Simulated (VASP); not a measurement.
**Lattice of NiO across functionals and dispersion corrections**

Aim: relax NiO at several levels and hold each cell against experiment. The levels: LDA, PBEsol, PBE, r2SCAN, PBE + D3(BJ), r2SCAN + rVV10, SCAN and AM05. The start is a cell from a database of measured crystal structures.

Main program and level: VASP 6.6.1; LDA, DFT+U (Ni d 4 eV), spin-polarised from a ferromagnetic start (one magnetic atom a cell); plane waves and PAW (Ni, O), in the first sound run; inputs show where later runs differ.

**What experiment says.**

For NiO, rock salt (bulk NiO foil, from earlier work), “Plasma-assisted molecular beam epitaxy of NiO on GaN(00.1)” (2019, arxiv:1910.07810) quotes earlier work: lattice constant a (cubic lattice constant from (200) peak) 0.4176 nm [Measured on a bulk NiO foil, from the authors' earlier cited work; derived from a single …].

### 1. The starting structure

Symmetry: Fm-3m, No. 225, cubic system. The conventional cell has a = 4.172 Å, b = 4.172 Å, c = 4.172 Å, α = 90.00°, β = 90.00°, γ = 90.00°. Nearest to Ni lie 6 O at 2.09 Å. Nearest to O lie 6 Ni at 2.09 Å. Farther neighbours and most contacts between anions are not listed.

### 2. Magnetic order: ferromagnetic

The properties of a magnet depend on its order, so a few collinear patterns are compared first on the cell as listed, beginning with all moments parallel. LDA, the lowest rung, knows the local density alone. A Hubbard U penalises fractional filling of the localised shell, which semilocal functionals favour.

The input, INCAR:

```
SYSTEM = NiO
PREC = Accurate
ENCUT = 520
EDIFF = 1E-06
NELM = 100
ISMEAR = -1
SIGMA = 0.05
LREAL = .FALSE.
ALGO = Normal
GGA = CA
NBANDS = 16
ISPIN = 2
MAGMOM = 1 0
LDAU = .TRUE.
LDAUTYPE = 2
LDAUL = 2 -1
LDAUU = 4 0
LDAUJ = 0 0
LDAUPRINT = 1
LASPH = .TRUE.
LMAXMIX = 4
LORBIT = 11
LWAVE = .FALSE.
LCHARG = .FALSE.
KPAR = 4
ISIF = 2
```

The input, POSCAR:

```
NiO
1.0
    0.0000000000      2.0859016414      2.0859016414
    2.0859016414      0.0000000000      2.0859016414
    2.0859016414      2.0859016414      0.0000000000
Ni O
1 1
Direct
    0.0000000000      0.0000000000      0.0000000000
    0.5000000000      0.5000000000      0.5000000000
```

The input, KPOINTS:

```
Automatic mesh
0
Gamma
9 9 9
0 0 0
```

PAW data sets: Ni and O (PBE family, release 64).

Launch:

```bash
$ mpirun -np 4 vasp_std
```

The log of the run:

```text
[banner, memory and clock lines left out]
running    4 mpi-ranks, on    1 nodes
 distrk:  each k-point on    1 cores,    4 groups
 distr:  one band on    1 cores,    1 groups

 POSCAR found type information on POSCAR NiO
 POSCAR found :  2 types and       2 ions
|                                                                             |
|               ----> ADVICE to this user running VASP <----                  |
|                                                                             |
|     You enforced a specific xc type in the INCAR file but a different       |
|     [... a line on the potential file left out ...]
|     I HOPE YOU KNOW WHAT YOU ARE DOING!                                     |
|                                                                             |

 LDA part: xc-table for (Slater(with rela. corr.)+CA(PZ))
 , standard interpolation
 POSCAR, INCAR and KPOINTS ok, starting setup
 FFT: planning ... GRIDC
 FFT: planning ... GRID_SOFT
 FFT: planning ... GRID
 WAVECAR not read
 entering main loop
       N       E                     dE             d eps       ncg     rms          rms(c)
DAV:   1     0.785152291961E+02    0.78515E+02   -0.75368E+03  2336   0.127E+03
DAV:   2    -0.820701946110E+01   -0.86722E+02   -0.75942E+02  2432   0.251E+02
DAV:   3    -0.125164205920E+02   -0.43094E+01   -0.42088E+01  2696   0.597E+01
DAV:   4    -0.125512758283E+02   -0.34855E-01   -0.34845E-01  2760   0.523E+00
DAV:   5    -0.125519147859E+02   -0.63896E-03   -0.63895E-03  2696   0.702E-01    0.156E+01
DAV:   6    -0.121871041572E+02    0.36481E+00   -0.11681E+01  2680   0.716E+01    0.167E+01
DAV:   7    -0.119043017961E+02    0.28280E+00   -0.18813E+00  2536   0.374E+01    0.814E+00
DAV:   8    -0.120257764261E+02   -0.12147E+00   -0.21625E-01  2864   0.736E+00    0.493E+00
DAV:   9    -0.120509445362E+02   -0.25168E-01   -0.58392E-02  2728   0.900E+00    0.936E-01
DAV:  10    -0.120574250680E+02   -0.64805E-02   -0.24207E-02  2744   0.345E+00    0.358E-01
DAV:  11    -0.120569645198E+02    0.46055E-03   -0.49684E-03  2784   0.137E+00    0.960E-02
DAV:  12    -0.120570888075E+02   -0.12429E-03   -0.58540E-04  2568   0.247E-01    0.577E-02
DAV:  13    -0.120571241329E+02   -0.35325E-04   -0.67850E-05  2968   0.218E-01    0.236E-02
DAV:  14    -0.120571345526E+02   -0.10420E-04   -0.16020E-05  2880   0.697E-02    0.587E-03
DAV:  15    -0.120571344078E+02    0.14484E-06   -0.20338E-06  1864   0.156E-02
   1 F= -.12057134E+02 E0= -.12057129E+02  d E =-.112262E-04  mag=     1.9999
```

Wall time 9.8 s (4 MPI ranks of AMD EPYC 7R43, shared host); peak memory 0.42 GiB.

Lines that name or quote the potential files are left out of all logs, and their timing lines are given in words.

From OUTCAR (step 2):

```text
ion  position               nearest neighbor table
   1  0.000  0.000  0.000-   2 2.09   2 2.09   2 2.09   2 2.09   2 2.09   2 2.09
   2  0.500  0.500  0.500-   1 2.09   1 2.09   1 2.09   1 2.09   1 2.09   1 2.09

  LATTYP: Found a face centered cubic cell.
 ALAT       =     4.1718032828

 Subroutine GETGRP returns: Found 48 space group operations
 (whereof 48 operations were pure point group operations)

The static configuration has the point symmetry O_h .

 Found     35 irreducible k-points:

   k-points           NKPTS =     35   k-points in BZ     NKDIM =     35   number of bands    NBANDS=     16

   dimension x,y,z NGX =    24 NGY =   24 NGZ =   24
   dimension x,y,z NGXF=    48 NGYF=   48 NGZF=   48

   ENCUT  =  520.0 eV  38.22 Ry    6.18 a.u.   5.48  5.48  5.48*2*pi/ulx,y,z

   NELECT =      16.0000    total number of electrons

 k-points in reciprocal lattice and weights: Automatic mesh
   0.00000000  0.00000000  0.00000000       0.001
   0.11111111  0.00000000  0.00000000       0.011
   0.22222222  0.00000000  0.00000000       0.011
   0.33333333  0.00000000  0.00000000       0.011
   0.44444444  0.00000000  0.00000000       0.011
   0.11111111  0.11111111  0.00000000       0.008
   0.22222222  0.11111111  0.00000000       0.033
   0.33333333  0.11111111  0.00000000       0.033
   0.44444444  0.11111111  0.00000000       0.033
[...]
-0.33333333  0.44444444  0.11111111       0.033
  -0.33333333  0.44444444  0.22222222       0.033

atom =   1  type =  1  l = 2

 onsite density matrix

spin component  1

  0.9770 -0.0000 -0.0000  0.0000 -0.0000
 -0.0000  0.9770  0.0000  0.0000  0.0000
 -0.0000  0.0000  1.0278 -0.0000 -0.0000
  0.0000  0.0000 -0.0000  0.9770 -0.0000
 -0.0000  0.0000 -0.0000 -0.0000  1.0278

spin component  2

  0.9736 -0.0000  0.0000  0.0000  0.0000
 -0.0000  0.9736 -0.0000  0.0000 -0.0000
  0.0000 -0.0000  0.1936 -0.0000 -0.0000
  0.0000  0.0000 -0.0000  0.9736  0.0000
  0.0000 -0.0000 -0.0000  0.0000  0.1936

 occupancies and eigenvectors

  o =  0.1936  v =  0.0000  0.0000  0.0000  0.0000  0.0000  0.0000  0.0000  0.0004 -0.0000 -1.0000      0.0000  0.0000  0.0000  0.0000  0.0000  0.0000  0.0000  0.0000  0.0000  0.0000
  o =  0.1936  v =  0.0000  0.0000  0.0000  0.0000  0.0000  0.0000 -0.0000  1.0000  0.0000  0.0004      0.0000  0.0000  0.0000  0.0000  0.0000  0.0000  0.0000  0.0000  0.0000  0.0000
  o =  0.9736  v =  0.0000  0.0000  0.0000  0.0000  0.0000  0.0000  0.1293  0.0000 -0.9916 -0.0000      0.0000  0.0000  0.0000  0.0000  0.0000  0.0000  0.0000  0.0000  0.0000  0.0000
  o =  0.9736  v =  0.0000  0.0000  0.0000  0.0000  0.0000  0.0000  0.9916 -0.0000  0.1293  0.0000      0.0000  0.0000  0.0000  0.0000  0.0000  0.0000  0.0000  0.0000  0.0000  0.0000
  o =  0.9736  v =  0.0000  0.0000  0.0000  0.0000  0.0000  1.0000  0.0000  0.0000  0.0000  0.0000      0.0000  0.0000  0.0000  0.0000  0.0000  0.0000  0.0000  0.0000  0.0000  0.0000
  o =  0.9770  v =  0.0000  0.9999 -0.0000  0.0124  0.0000  0.0000  0.0000  0.0000  0.0000  0.0000      0.0000  0.0000  0.0000  0.0000  0.0000  0.0000  0.0000  0.0000  0.0000  0.0000
  o =  0.9770  v =  0.0000 -0.0124  0.0000  0.9999  0.0000  0.0000  0.0000  0.0000  0.0000  0.0000      0.0000  0.0000  0.0000  0.0000  0.0000  0.0000  0.0000  0.0000  0.0000  0.0000
  o =  0.9770  v =  1.0000  0.0000  0.0000  0.0000  0.0000  0.0000  0.0000  0.0000  0.0000  0.0000      0.0000  0.0000  0.0000  0.0000  0.0000  0.0000  0.0000  0.0000  0.0000  0.0000
  o =  1.0278  v =  0.0000  0.0000  0.9995 -0.0000  0.0300  0.0000  0.0000  0.0000  0.0000  0.0000      0.0000  0.0000  0.0000  0.0000  0.0000  0.0000  0.0000  0.0000  0.0000  0.0000
  o =  1.0278  v =  0.0000 -0.0000 -0.0300 -0.0000  0.9995  0.0000  0.0000  0.0000  0.0000  0.0000      0.0000  0.0000  0.0000  0.0000  0.0000  0.0000  0.0000  0.0000  0.0000  0.0000

 average (electrostatic) potential at core
       1 -83.8401       2 -67.6737

 E-fermi :   7.2394

 spin component 1
 k-point     1 :       0.0000    0.0000    0.0000
  band No.  band energies     occupation
    ...
      5       2.7102      1.00000
      6       2.7102      1.00000
      7       4.7565      1.00000
      8       4.7565      1.00000
      9       4.7565      1.00000
     10       9.1509      0.00000
     11      25.0240      0.00000
     12      25.0240      0.00000
     13      25.0240      0.00000
     14      25.2439      0.00000
    ...

 k-point     2 :       0.1111    0.0000    0.0000
  band No.  band energies     occupation
    ...
      5       2.7463      1.00000
      6       2.7463      1.00000
      7       4.2701      1.00000
      8       5.1258      1.00000
      9       5.1258      1.00000
     10       9.9857      0.00000
     11      22.2255      0.00000
     12      24.8188      0.00000
     13      24.8188      0.00000
     14      27.2111      0.00000
    ...

 k-point     3 :       0.2222    0.0000    0.0000
  band No.  band energies     occupation
    ...
      5       2.9205      1.00000
      6       2.9205      1.00000
      7       3.9716      1.00000
      8       5.8339      1.00000
      9       5.8339      1.00000
     10      11.4957      0.00000
     11      19.7174      0.00000
     12      23.6543      0.00000
     13      23.6543      0.00000
     14      27.4844      0.00000
    ...

 k-point     4 :       0.3333    0.0000    0.0000
  band No.  band energies     occupation
    ...
      5       3.1480      1.00000
      6       3.1480      1.00000
      7       4.0928      1.00000
      8       6.4673      1.00000
      9       6.4673      1.00000
     10      12.6514      0.00000
     11      18.0560      0.00000
     12      22.2397      0.00000
     13      22.2397      0.00000
     14      27.5445      0.00000
    ...

 k-point     5 :       0.4444    0.0000    0.0000
  band No.  band energies     occupation
    ...
      5       3.3037      1.00000
      6       3.3037      1.00000
      7       4.2624      1.00000
      8       6.8325      0.99971
      9       6.8325      0.99971
     10      13.0258      0.00000
     11      17.4679      0.00000
     12      21.4013      0.00000
     13      21.4013      0.00000
     14      27.7471      0.00000
    ...

 k-point     6 :       0.1111    0.1111    0.0000
  band No.  band energies     occupation
    ...
      5       2.6181      1.00000
      6       2.6203      1.00000
      7       4.7327      1.00000
      8       4.8402      1.00000
      9       4.8402      1.00000
     10      10.2933      0.00000
     11      22.3095      0.00000
     12      24.3554      0.00000
     13      24.3554      0.00000
     14      25.4822      0.00000
    ...

  Total       -1.4686730     -1.4686730     -1.4686730      0.0000000      0.0000000      0.0000000
  in kB     -129.6355850   -129.6355850   -129.6355850      0.0000000      0.0000000      0.0000000
  external PRESSURE =    -129.6355850 kB  Pullay stress =       0.0000000 kB

  energy-cutoff  :      520.00
  volume of cell :       18.15
      direct lattice vectors                 reciprocal lattice vectors
     0.000000000  2.085901641  2.085901641    -0.239704495  0.239704495  0.239704495
     2.085901641  0.000000000  2.085901641     0.239704495 -0.239704495  0.239704495
     2.085901641  2.085901641  0.000000000     0.239704495  0.239704495 -0.239704495

 POSITION                                       TOTAL-FORCE (eV/Angst)
 -----------------------------------------------------------------------------------
      0.00000      0.00000      0.00000        -0.000000     -0.000000      0.000000
      2.08590      2.08590      2.08590         0.000000      0.000000      0.000000
 -----------------------------------------------------------------------------------
    total drift:                                0.000000     -0.000000     -0.000000

  FREE ENERGIE OF THE ION-ELECTRON SYSTEM (eV)
  ---------------------------------------------------
  free  energy   TOTEN  =       -12.0571344078 eV

  energy  without entropy=      -12.0571231816  energy(sigma->0) =      -12.05712879

 total charge
# of ion       s       p       d       tot
------------------------------------------
    1        0.348   0.429   8.266   9.044
    2        1.534   3.434   0.000   4.968
--------------------------------------------------
tot          1.883   3.863   8.266  14.012

 magnetization (x)
# of ion       s       p       d       tot
------------------------------------------
    1        0.010   0.015   1.678   1.703
    2        0.025   0.240   0.000   0.265
--------------------------------------------------
tot          0.035   0.255   1.678   1.968

[... 6 further parts left out ...]
```

The gap is read on the k-mesh alone, so it is an upper bound where the band edges lie off the mesh. Direct gaps are counted within one spin. The valence top and the conduction bottom belong to opposite spins. The PAW data sets were made with PBE, though LDA sets exist; this is a small mismatch. At this level the cell is under a tension of 13.0 GPa, so at these settings it is away from equilibrium.

This step gave:

- SCF cycles: 15
- electrons: 16
- bands: 16
- irreducible k-points: 35
- symmetry operations: 48
- free energy (TOTEN): -12.06 eV
- Fermi energy: 7.239 eV
- pressure: -12.96 GPa
- moment of the cell, from the last line of the log: 2.000 μB
- metallic: no
- valence top at k: 0.4444, 0, 0
- conduction bottom at k: 0, 0, 0
- least direct gap on the k-mesh, within one spin: 2.115 eV
- gap on the k-mesh: 0.7151 eV

Spin moment in the PAW sphere by atom:

```
atom  spin moment in the PAW sphere (μB)
 Ni1                                1.70
  O2                                0.27
```

The run ends ferromagnetic with a largest moment of 1.70 μB, and the mesh shows a gap of 0.72 eV.

[end of part 1 of 6]

[Lines on the potential files, build, host, timing and source positions are cut from VASP's logs without a mark.]

[Logs are printed without paths, hosts, clocks, repeated set-up lines and the standing remarks that a program may print on its own settings, such as how far it seeks lower states.]

[Hosts, paths, dates, database ids (printed as entryN), source tags and the programs' standing remarks are cut or masked in the printed files.]

[A measured line is paired with the nearest computed mode of its activity, which favours agreement.]

[In band tables of VASP the shares of atoms and orbitals are scaled to a sum of 1 inside the atoms' spheres.]
